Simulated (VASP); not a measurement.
Level of theory: PW91 GGA, VASP's PBE PAW potentials (set 64) (plane waves; VASP). For the first row: Run with 520 eV cut-off, 11×11×11 Γ-centred mesh, Gaussian smearing of 0.050 eV, potentials Li_sv H.

```tsv
system	energy (eV/atom)
LiH (rock salt)	-3.0894
Li atom	-0.2686
H atom	-1.1253
```

Atoms are spin-polarised in a large box without symmetry, with the spin fixed by Hund's rule, and may not be in the lowest state of each functional; no zero-point energy is added.

Q: What is the cohesive energy per atom of LiH?

A: The references average (1×(-0.2686) + 1×(-1.1253))/2 = -0.6969 eV, so the cohesive energy is -0.6969 − (-3.0894) = 2.392 eV/atom. Measured: 2.490 eV/atom at 0 K (as given by Daniel Mejia-Rodriguez et al., Physical Review B (2018), arXiv:1807.09216; static lattice: zero-point vibration energy added).
